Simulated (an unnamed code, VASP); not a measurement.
**BaTe: VASP beside the unnamed code**

Wanted: the spread between two codes on one cell, functional and k mesh.

Main program and level: unnamed code; plane waves, with VASP 6.6.1 beside it; band structure at PBE0.

The database entry behind the starting cell differs from later determinations by our own check (about 0.2 % short), so it need not match the best structure at ambient conditions.

## 1. Starting point

It takes space group Fm-3m (No. 225, cubic). Conventional cell: a = 6.986 Å, b = 6.986 Å, c = 6.986 Å, α = 90.00°, β = 90.00°, γ = 90.00°. Ba has 6 Te at 3.49 Å nearest. Nearest to Te lie 6 Ba at 3.49 Å. Farther neighbours and most contacts between anions are not listed.

## 2. The unnamed code: band structure, PBE0

The unnamed code runs on its default PAW (the set named soft_2) files.

Levels along a path test the potential and the projectors away from the mesh points.

input.yaml

```yaml
crystal:
  lattice:
    - [0.0, 3.493, 3.493]
    - [3.493, 0.0, 3.493]
    - [3.493, 3.493, 0.0]
  atoms:
    - { symbol: Ba, position: [0.0, 0.0, 0.0] }
    - { symbol: Te, position: [0.5, 0.5, 0.5] }
hamiltonian:
  xc: pbe0
  pseudopotentials: { kind: paw }
kpoints:
  mp_grid: { grid: [4, 4, 4] }
  band_path:
    path:
      - [0.0, 0.0, 0.0]
      - [0.5, 0.0, 0.5]
      - [0.5, 0.22222, 0.72222]
      - [0.40278, 0.34722, 0.75]
      - [0.125, 0.125, 0.25]
      - [0.27778, 0.27778, 0.27778]
      - [0.55556, 0.38889, 0.55556]
      - [0.58333, 0.25, 0.66667]
      - [0.5, 0.30556, 0.69444]
      - [0.48611, 0.48611, 0.52778]
      - [0.625, 0.25, 0.625]
      - [0.5, 0.0, 0.5]
    npoints: 1
scf:
  occupations: { method: gaussian, width: 0.03 }
  n_extra_bands: 7
output:
  forces: true
  stress: true
  eigenvalues: true
```

Command:

```bash
$ dft run input.yaml --threads 4 --pin off --max-ram 9216MiB --backend cpu --events-out ev --progress --plain --runs-dir out
```

Numbers of over 12 decimals in the logs are rounded to 6 here.

Log:

```text
Warning: output.stress: scf.convergence.dr2_threshold = 1e-7 eV (the SCF's general default) is looser than the 2e-10 eV advised for a printed stress (1e-10 eV for each atom of the cell: 2). What an SCF threshold leaves in a stress goes as its square root, and in the free energy as the threshold itself, and one threshold admits the most on a small cell: [figures from the program's tests cut] Set scf.convergence.dr2_threshold to 2e-10 eV or tighter. The threshold is an SCF's pass mark: one that does not reach it within its budget of iterations ends unconverged, or closes short of it on a stop that the run arms, and scf.convergence.dr2_threshold's page says what that costs each kind of run
Warning: output.stress: scf.exx.energy_threshold = 1e-6 eV is looser than the 2e-8 eV advised for a stress under a hybrid functional (1e-8 eV for each atom of the cell: 2). Every SCF of the exchange loop can meet its threshold on dr2 while the loop round them stops early: no threshold on dr2 bounds what that leaves in the stress. Set scf.exx.energy_threshold to 2e-8 eV or tighter. The threshold is the loop's pass mark: a loop that does not reach it within its budget of cycles ends unconverged, and scf.exx.energy_threshold's page has the law
scf.n_extra_bands = 7 over 13 filled bands (N_el = 26.0): the run solves 20 bands
Engine: dft, x86_64-unknown-linux-gnu
Pseudopotentials: kind: paw
Pseudopotential: Ba, paw, valence charge 10, recommended cutoff 420 eV (normal), Ba.paw
Pseudopotential: Te, paw, valence charge 16, recommended cutoff 420 eV (normal), Te.paw
Functional definition: PBE0
  parameter a = 0.25
  parameter kappa = 0.804
  parameter beta = 0.066725
  exchange = (1 - a)*pbe_x(kappa = kappa, mu = beta*pi^2/3) + a*exact_x
  correlation = pbe_c(beta = beta)
Crystal: 2 atoms, lattice volume = 85.237 Å³
Basis set: ecut = 420 eV, 1687 PW (Γ), exchange–correlation on 72×72×72 points (8 copies of the dense FFT grid, shifted against one another)
Bands: 20, of which v1, the nominal top of the filled ones, is band 13 counted from 1 (12 counted from 0)
Symmetry: 48 space group operations
Space group: Fm-3m (ITA 225), of the structure as read, at distance tolerance 4.4e-5 Å
k-points: 8 of 64
Non-local potential: Ba, projectors of the file, l = 0: 3, l = 1: 2, l = 2: 2, l = 3: 2
Non-local potential: Te, projectors of the file, l = 0: 2, l = 1: 2, l = 2: 2, l = 3: 2
PAW form: soft (Blöchl's): semilocal exchange-correlation on the pseudo side does not see the compensation charge
PAW frozen core: Ba, regenerated for the run's functional, and the local potential with it (the file was generated under x = pbe(κ = 0.804, μ = 0.219515), c = pbe(β = 0.066725))
PAW frozen core: Te, regenerated for the run's functional, and the local potential with it (the file was generated under x = pbe(κ = 0.804, μ = 0.219515), c = pbe(β = 0.066725))
PAW one-centre angular grid: Ba, 194 points (default); XC on 64 Gauss nodes
PAW one-centre angular grid: Te, 590 points (default); XC on 64 Gauss nodes
Initial density: superposition of atomic densities (neutral atoms: chi_scale 0, normalization atom), corrected by the library's trained network
Initial wavefunctions: pseudopotential atomic-orbital guess
Functional: x = pbe(κ = 0.804, μ = 0.219515), c = pbe(β = 0.066725), warm-up for x = 0.75 pbe(κ = 0.804, μ = 0.219515) + 0.25 exact, c = pbe(β = 0.066725)
SCF iter   1: F=—  HF=-12933.120456 eV  |F-HF|=—  |Δ(HF+E_count)|=         —  Δρ=7.28e-4  dr2=1.07e-3  ethr=1.77e-3  ⟨swp⟩=15.4  Hψ=987  notcnv=1
preconditioner: auto → none  [insulator: Δε(μ)=1.561 eV  Ē_g=12.178 eV  σ=0.030 eV  W_gap=1.00  n_scr=14 (ndim 8)  ℏωp=15.0 eV  f_vac=0.011  D(μ)=0.00/eV (n_scr^D=0)]
iter 2 solved again at ethr=1.89e-7 eV; its pass at ethr=4.10e-6 eV (dr2=4.92e-5 eV) is discarded
SCF iter   2: F=-12933.121142 eV  HF=-12933.121133 eV  |F-HF|=9.55e-6  |Δ(HF+E_count)|=   6.77e-4  Δρ=2.63e-4  dr2=5.20e-5  ethr=1.89e-7  ⟨swp⟩=3.5  Hψ=868  notcnv=0  defer=1
SCF 1 stopped early in 2 iterations: F = -12933.121142 eV  dr2 = 5.20e-5
  greatest PAW one-centre occupation: 0.998 electrons in one spin orbital (limit 2), on the Te atom at site 1 (counted from 0), in its partial waves of l = 2
Initial density: handed on by an earlier stage of this run
Initial wavefunctions: those handed on with the density
Functional: x = 0.75 pbe(κ = 0.804, μ = 0.219515) + 0.25 exact, c = pbe(β = 0.066725)
Frozen-core exchange: fock
SCF iter   1: F=—  HF=-12940.857919 eV  |F-HF|=—  |Δ(HF+E_count)|=         —  Δρ=2.38e-3  dr2=1.01e-2  ethr=2.00e-6  ⟨swp⟩=11.6  Hψ=909  notcnv=0
preconditioner: auto → none  [insulator: Δε(μ)=2.955 eV  Ē_g=14.466 eV  σ=0.030 eV  W_gap=1.00  n_scr=14 (ndim 8)  ℏωp=15.0 eV  f_vac=0.011  D(μ)=0.00/eV (n_scr^D=0)]
SCF iter   2: F=—  HF=-12940.853946 eV  |F-HF|=—  |Δ(HF+E_count)|=   3.97e-3  Δρ=9.42e-4  dr2=1.20e-3  ethr=2.00e-6  ⟨swp⟩=5.0  Hψ=561  notcnv=0
SCF iter   3: F=—  HF=-12940.859387 eV  |F-HF|=—  |Δ(HF+E_count)|=   5.44e-3  Δρ=6.79e-4  dr2=3.54e-4  ethr=1.87e-6  ⟨swp⟩=5.0  Hψ=515  notcnv=0  defer=2
SCF iter   4: F=—  HF=-12940.859336 eV  |F-HF|=—  |Δ(HF+E_count)|=   5.07e-5  Δρ=2.77e-4  dr2=6.11e-5  ethr=1.25e-6  ⟨swp⟩=3.0  Hψ=289  notcnv=0  defer=2
SCF iter   5: F=—  HF=-12940.859469 eV  |F-HF|=—  |Δ(HF+E_count)|=   1.33e-4  Δρ=5.81e-5  dr2=6.33e-6  ethr=1.52e-7  ⟨swp⟩=4.5  Hψ=385  notcnv=0  defer=2
SCF iter   6: F=-12940.859469 eV  HF=-12940.859469 eV  |F-HF|=6.33e-8  |Δ(HF+E_count)|=   5.40e-7  Δρ=8.37e-6  dr2=2.42e-6  ethr=1.53e-8  ⟨swp⟩=3.9  Hψ=357  notcnv=0  defer=2
SCF 2 stopped early in 6 iterations: F = -12940.859469 eV  dr2 = 2.42e-6
hybrid outer 1: dexx = +6.296e-3 eV, tail = 4.94e-5 eV
Frozen-core exchange: fock
SCF iter   1: F=—  HF=-12940.859536 eV  |F-HF|=—  |Δ(HF+E_count)|=         —  Δρ=2.16e-5  dr2=8.79e-7  ethr=9.49e-7  ⟨swp⟩=6.9  Hψ=412  notcnv=0
preconditioner: auto → none  [insulator: Δε(μ)=2.931 eV  Ē_g=14.472 eV  σ=0.030 eV  W_gap=1.00  n_scr=14 (ndim 8)  ℏωp=15.0 eV  f_vac=0.013  D(μ)=0.00/eV (n_scr^D=0)]
SCF iter   2: F=—  HF=-12940.859536 eV  |F-HF|=—  |Δ(HF+E_count)|=   1.02e-7  Δρ=8.04e-6  dr2=5.70e-8  ethr=3.14e-9  ⟨swp⟩=4.1  Hψ=409  notcnv=0
SCF iter   3: F=—  HF=-12940.859536 eV  |F-HF|=—  |Δ(HF+E_count)|=   1.76e-7  Δρ=4.89e-6  dr2=2.90e-8  ethr=9.49e-11  ⟨swp⟩=5.2  Hψ=550  notcnv=0  defer=2
SCF iter   4: F=-12940.859536 eV  HF=-12940.859536 eV  |F-HF|=2.46e-10  |Δ(HF+E_count)|=   6.65e-9  Δρ=1.87e-6  dr2=1.51e-9  ethr=9.49e-11  ⟨swp⟩=3.1  Hψ=300  notcnv=0
SCF 3 converged in 4 iterations: F = -12940.859536 eV  dr2 = 1.51e-9
  Residual-converged pass: ⟨swp⟩=4.0  Hψ=386  notcnv=0  max |occ|·‖R‖ = 2.4e-6 eV (tolerance 2.4e-6 eV)  dr2=1.46e-9  dr2_onsite=1.44e-10  max |Δocc| = 0.0e0
hybrid outer 2: dexx = +2.459e-7 eV, tail = 9.11e-9 eV, Δε = 1.55e-3 eV (about 5.02e-5 eV left of the loop's levels)
NSCF: frozen V_eff on 12 k-points
hybrid SCF converged: 2 outer / 10 inner (+2 warm-up), last move |dexx| = 2.46e-7 eV, tail = 9.11e-9 eV
Stability not checked: this state was not tested for a lower state beside it, because the functional holds exact exchange (a hybrid, or Hartree-Fock), whose exchange loop this test does not read (fock_operator; see scf.lower_state_search)
Free energy (F): -12940.859537 eV
Frozen-core exchange: fock
Harris-Foulkes:  -12940.859537 eV  (|F-HF|=2.46e-10)
Internal energy: -12940.859537 eV  (E = F + TS)
E sigma→0 (E₀):  -12940.859537 eV
Fermi energy:    7.092788 eV
--- Per-component energies (eV) ---
  E_band       = -388.445512
  E_kinetic    = 349.531098
  E_local      = -1840.346068  (includes V_loc(G=0)·N_el)
  E_nonlocal   = -254.372058
  E_hartree    = 1036.193808
  E_xc         = -226.411581
  E_vxc        = -186.746065  (∫ρ·V_xc dr)
  E_exx        = -74.948702  (= α·E_x^exact, valence–valence)
  E_paw        = -9888.628728  (= ΣΔE_a)
  E_vpaw       = -379.002221  (= ΣTr[D̂ρ^β])
  E_aug_tail   = -0.000179  (compensation charges beyond the density's cutoff)
  E_ewald      = -2041.556240
  E_core_change = -0.320884  (= ΣΔE_core)
  E_smearing   = -0.000000  (= −TS)
  E_closure    = -0.000003  (closes the sum)
  Σ components = -12940.859537   (vs F -12940.859537, Δ=0.00e0)
--- Forces (eV/Å), atoms counted from 1 ---
  atom   1  Ba    -0.00000000     0.00000000     0.00000000
  atom   2  Te     0.00000000     0.00000000    -0.00000000
  max |Σ_I F_I| component: 8.68e-30 eV/Å
--- Stress (GPa, compression-positive) ---
        0.825527       0.000000      -0.000000
        0.000000       0.825527      -0.000000
        0.000000      -0.000000       0.825527
  P = ⅓ Tr σ = 0.8255 GPa (8.255 kbar)
--- Band table (eV; the first three rows and the last of 8) ---
  k-point 0: bands = [... 9 lower, -4.8344, 5.6275, 5.6275, 5.6275, 10.0739, 10.1393, 10.1393, 10.1393, ... 3 higher]
  k-point 1: bands = [... 9 lower, -4.3627, 4.1738, 4.9373, 4.9373, 10.2492, 10.9048, 10.9048, 12.0931, ... 3 higher]
  k-point 2: bands = [... 9 lower, -3.9258, 3.1770, 4.4334, 4.4334, 11.1877, 12.1610, 12.3548, 12.3548, ... 3 higher]
  k-point 7: bands = [... 9 lower, -4.3267, 4.2487, 4.6017, 4.6017, 10.6854, 10.6854, 12.1289, 12.5689, ... 3 higher]
```

It took 61 s on 4 threads of Intel Xeon Platinum 8375C at 2.90GHz (Ice Lake), shared host; peak memory 1.1 GiB.

## 3. VASP: band structure, PBE0

The same cell, functional, mesh and smearing now go to VASP, with its own data sets and cutoff.

Lines of VASP's logs that name or quote its potential files are left out.

INCAR

```
SYSTEM = BaTe
PREC = Accurate
ENCUT = 350
EDIFF = 1E-06
NELM = 100
ISMEAR = 0
SIGMA = 0.03
LREAL = .FALSE.
ALGO = Normal
LHFCALC = .TRUE.
AEXX = 0.25
GGA = PE
LASPH = .TRUE.
NBANDS = 14
PRECFOCK = Fast
HFRCUT = -1
LORBIT = 11
LWAVE = .FALSE.
LCHARG = .FALSE.
KPAR = 4
```

POSCAR

```
BaTe
1.0
    0.0000000000      3.4930000000      3.4930000000
    3.4930000000      0.0000000000      3.4930000000
    3.4930000000      3.4930000000      0.0000000000
Ba Te
1 1
Direct
    0.0000000000      0.0000000000      0.0000000000
    0.5000000000      0.5000000000      0.5000000000
```

KPOINTS

```
Automatic mesh
0
Gamma
4 4 4
0 0 0
```

KPOINTS_OPT

```
Line mode
10
Line-mode
Reciprocal
  0.00000000   0.00000000   0.00000000 GAMMA
  0.50000000   0.00000000   0.50000000 X

  0.50000000   0.00000000   0.50000000 X
  0.50000000   0.25000000   0.75000000 W

  0.50000000   0.25000000   0.75000000 W
  0.37500000   0.37500000   0.75000000 K

  0.37500000   0.37500000   0.75000000 K
  0.00000000   0.00000000   0.00000000 GAMMA

  0.00000000   0.00000000   0.00000000 GAMMA
  0.50000000   0.50000000   0.50000000 L

  0.50000000   0.50000000   0.50000000 L
  0.62500000   0.25000000   0.62500000 U

  0.62500000   0.25000000   0.62500000 U
  0.50000000   0.25000000   0.75000000 W

  0.50000000   0.25000000   0.75000000 W
  0.50000000   0.50000000   0.50000000 L

  0.50000000   0.50000000   0.50000000 L
  0.37500000   0.37500000   0.75000000 K

  0.62500000   0.25000000   0.62500000 U
  0.50000000   0.00000000   0.50000000 X
```

The projector-augmented-wave data sets are Ba_sv and Te (PBE family, release 64).

Command:

```bash
$ mpirun -np 4 vasp_std
```

Log:

```text
[banner, memory and clock lines left out]
running    4 mpi-ranks, on    1 nodes
 distrk:  each k-point on    1 cores,    4 groups
 distr:  one band on    1 cores,    1 groups

 POSCAR found type information on POSCAR BaTe
 POSCAR found :  2 types and       2 ions
 LDA part: xc-table for (Slater+PW92), standard interpolation
 found WAVECAR, reading the header
 POSCAR, INCAR and KPOINTS ok, starting setup
 FFT: planning ... GRIDC
 FFT: planning ... GRID_SOFT
 FFT: planning ... GRID
 HFRCUT set to (new)   10.920412
 reading WAVECAR
 the WAVECAR file was read successfully
 initial charge from wavefunction
 entering main loop
       N       E                     dE             d eps       ncg     rms          rms(c)
DAV:   1    -0.103181151188E+02   -0.10318E+02   -0.12700E+00   230   0.704E+00    0.102E+01
DAV:   2    -0.103349387178E+02   -0.16824E-01   -0.42788E-02   280   0.130E+00    0.686E+00
DAV:   3    -0.103336717926E+02    0.12669E-02   -0.16992E-03   278   0.286E-01    0.415E+00
DAV:   4    -0.103331996669E+02    0.47213E-03   -0.69786E-04   260   0.161E-01    0.250E+00
DAV:   5    -0.103331309469E+02    0.68720E-04   -0.24203E-04   284   0.888E-02    0.152E+00
DAV:   6    -0.103331206800E+02    0.10267E-04   -0.47081E-05   304   0.394E-02    0.906E-01
DAV:   7    -0.103331187505E+02    0.19295E-05   -0.75736E-06   268   0.192E-02    0.537E-01
DAV:   8    -0.103331199005E+02   -0.11500E-05   -0.27006E-06   254   0.123E-02    0.317E-01
DAV:   9    -0.103331214702E+02   -0.15697E-05   -0.10153E-06   178   0.794E-03    0.188E-01
DAV:  10    -0.103331226638E+02   -0.11936E-05   -0.61356E-07   130   0.610E-03    0.110E-01
DAV:  11    -0.103331234122E+02   -0.74841E-06   -0.24227E-07   142   0.388E-03
   1 F= -.10333123E+02 E0= -.10333123E+02  d E =-.642586E-20
 Start KPOINTS_OPT (optional k-point list driver)
k-point batch [1-8\100]
       N       E                     dE             ncg
DAV:   1    -0.391864431356E+03   -0.17222E+04      224
DAV:   2    -0.102829498241E+04   -0.63643E+03      290
DAV:   3    -0.109502540559E+04   -0.66730E+02      282
DAV:   4    -0.109651999652E+04   -0.14946E+01      298
DAV:   5    -0.109654734697E+04   -0.27350E-01      308
DAV:   6    -0.109654782541E+04   -0.47845E-03      320
DAV:   7    -0.109654783051E+04   -0.50978E-05      212
DAV:   8    -0.109654783058E+04   -0.71986E-07      160
[...]
k-point batch [97-100\100]
       N       E                     dE             ncg
DAV:   1     0.115118005560E+04   -0.17892E+04      112
DAV:   2     0.869161169060E+03   -0.28202E+03      138
DAV:   3     0.845503053706E+03   -0.23658E+02      156
DAV:   4     0.844964757488E+03   -0.53830E+00      144
DAV:   5     0.844951775938E+03   -0.12982E-01      164
DAV:   6     0.844951575711E+03   -0.20023E-03      152
DAV:   7     0.844951573801E+03   -0.19102E-05      128
DAV:   8     0.844951573778E+03   -0.23159E-07      104
```

Parts of OUTCAR (step 3):

```text
ion  position               nearest neighbor table
   1  0.000  0.000  0.000-   2 3.49   2 3.49   2 3.49   2 3.49   2 3.49   2 3.49
   2  0.500  0.500  0.500-   1 3.49   1 3.49   1 3.49   1 3.49   1 3.49   1 3.49

  LATTYP: Found a face centered cubic cell.
 ALAT       =     6.9860000000

 Subroutine GETGRP returns: Found 48 space group operations
 (whereof 48 operations were pure point group operations)

The static configuration has the point symmetry O_h .

 Found      8 irreducible k-points:

   k-points           NKPTS =      8   k-points in BZ     NKDIM =     64   number of bands    NBANDS=     14

   dimension x,y,z NGX =    30 NGY =   30 NGZ =   30
   dimension x,y,z NGXF=    60 NGYF=   60 NGZF=   60

   ENCUT  =  350.0 eV  25.72 Ry    5.07 a.u.   7.54  7.54  7.54*2*pi/ulx,y,z

   NELECT =      16.0000    total number of electrons

 k-points in reciprocal lattice and weights: Automatic mesh
   0.00000000  0.00000000  0.00000000       0.016
   0.25000000  0.00000000  0.00000000       0.125
   0.50000000  0.00000000  0.00000000       0.062
   0.25000000  0.25000000  0.00000000       0.094
   0.50000000  0.25000000  0.00000000       0.375
  -0.25000000  0.25000000  0.00000000       0.188
   0.50000000  0.50000000  0.00000000       0.047
  -0.25000000  0.50000000  0.25000000       0.094

  exchange ACFDT corr.  =         0.00000000  see jH, gK, PRB 81, 115126

 average (electrostatic) potential at core
       1 -33.0364       2 -85.9777

 E-fermi :   1.6512

 k-point     1 :       0.0000    0.0000    0.0000
  band No.  band energies     occupation
    ...
      4     -11.6083      2.00000
      5      -9.0265      2.00000
      6       1.4630      2.00000
      7       1.4630      2.00000
      8       1.4630      2.00000
      9       5.7798      0.00000
     10       5.9182      0.00000
     11       5.9182      0.00000
     12       5.9182      0.00000
     13       6.5379      0.00000
    ...

 k-point     2 :       0.2500    0.0000    0.0000
  band No.  band energies     occupation
    ...
      4     -11.6140      2.00000
      5      -8.5624      2.00000
      6      -0.0359      2.00000
      7       0.7356      2.00000
      8       0.7356      2.00000
      9       6.0553      0.00000
     10       6.7010      0.00000
     11       6.7010      0.00000
     12       7.8393      0.00000
     13       8.1991      0.00000
    ...

 k-point     3 :       0.5000    0.0000    0.0000
  band No.  band energies     occupation
    ...
      4     -11.6182      2.00000
      5      -8.1302      2.00000
      6      -1.0458      2.00000
      7       0.2087      2.00000
      8       0.2087      2.00000
      9       7.0490      0.00000
     10       7.9408      0.00000
     11       8.1295      0.00000
     12       8.1295      0.00000
     13      10.0201      0.00000
    ...

  energy-cutoff  :      350.00
  volume of cell :       85.24
      direct lattice vectors                 reciprocal lattice vectors
     0.000000000  3.493000000  3.493000000    -0.143143430  0.143143430  0.143143430
     3.493000000  0.000000000  3.493000000     0.143143430 -0.143143430  0.143143430
     3.493000000  3.493000000  0.000000000     0.143143430  0.143143430 -0.143143430

 POSITION                                       TOTAL-FORCE (eV/Angst)
 -----------------------------------------------------------------------------------
      0.00000      0.00000      0.00000         0.000000      0.000000     -0.000000
      3.49300      3.49300      3.49300        -0.000000     -0.000000      0.000000
 -----------------------------------------------------------------------------------
    total drift:                                0.000000      0.000000     -0.000000

  FREE ENERGIE OF THE ION-ELECTRON SYSTEM (eV)
  ---------------------------------------------------
  free  energy   TOTEN  =       -10.3331234122 eV

  energy  without entropy=      -10.3331234122  energy(sigma->0) =      -10.33312341

 total charge
# of ion       s       p       d       tot
------------------------------------------
    1        2.006   5.616   0.237   7.858
    2        1.301   2.304   0.003   3.608
--------------------------------------------------
tot          3.307   7.920   0.240  11.466

[... 3 further parts left out ...]
```

The k-mesh is coarse for unscreened exact exchange, which converges slowly with it.

## 4. Differences

Known differences besides the PAW data sets themselves: exact exchange at q = 0 is treated differently, which shows on coarse meshes; VASP keeps PBE cores, the unnamed code makes them for the functional; the data sets hold 26 valence electrons in the unnamed code (default PAW (the set named soft_2) files) and 16 in VASP; the cutoff is 420 eV in the unnamed code and 350 eV in VASP; VASP takes a coarser grid for exact exchange (PRECFOCK = Fast). Total energies have different zeros and are not compared.

The two programs side by side:

| quantity | unnamed code | VASP | difference |
| --- | --- | --- | --- |
| gap over the path points (eV) | 2.931 | 2.878 | +0.053 |

Levels at points of the path, from each program's valence-band top (eV; 3 filled, then empty):

```csv
k (reciprocal lattice),unnamed code,VASP
0.000 0.000 0.000,0.00 0.00 0.00 4.45 4.51 4.51,0.00 0.00 0.00 4.32 4.46 4.46
0.500 0.000 0.500,-1.27 -0.42 -0.42 2.93 6.14 6.30,-1.32 -0.45 -0.45 2.88 6.07 6.21
0.500 0.222 0.722,-1.35 -1.08 -0.96 4.69 5.43 6.48,-1.40 -1.14 -1.00 4.68 5.43 6.43
0.403 0.347 0.750,-1.36 -1.16 -0.83 4.11 6.43 6.89,-1.41 -1.22 -0.88 4.08 6.43 6.84
0.125 0.125 0.250,-1.15 -0.61 -0.27 4.58 4.83 5.10,-1.19 -0.65 -0.29 4.56 4.79 5.01
0.278 0.278 0.278,-1.65 -0.79 -0.79 4.69 5.44 5.44,-1.69 -0.83 -0.83 4.67 5.41 5.41
0.556 0.389 0.556,-2.16 -1.14 -1.10 5.22 6.07 6.65,-2.22 -1.20 -1.16 5.21 6.06 6.62
0.583 0.250 0.667,-1.37 -1.16 -0.85 4.18 6.23 6.83,-1.42 -1.21 -0.90 4.15 6.24 6.78
0.500 0.306 0.694,-1.55 -1.04 -1.01 5.09 5.15 6.78,-1.60 -1.09 -1.06 5.08 5.14 6.74
0.486 0.486 0.528,-2.43 -1.19 -1.19 5.54 6.48 6.72,-2.49 -1.25 -1.25 5.56 6.43 6.66
```

Among the levels compared (up to four filled and three empty ones at each point), filled levels agree within 60 meV and empty ones within 130 meV.

## 5. Outcome

| Item | Value |
| --- | --- |
| difference in gap over the path points (band structure, PBE0) | 0.053 eV |

What this shows: The difference in gap over the path points is 0.053 eV (band structure, PBE0), within the 0.08 eV picked in this series as the mark of a large difference. How closely two codes agree says nothing of how well the functional describes the real material.

[Lines on the potential files, build, host, timing and source positions are cut from VASP's logs without a mark.]

[Logs are printed without paths, hosts, clocks, repeated set-up lines and the standing remarks that a program may print on its own settings, such as how far it seeks lower states.]

[Hosts, paths, dates, database ids (printed as entryN), source tags and the programs' standing remarks are cut or masked in the printed files.]
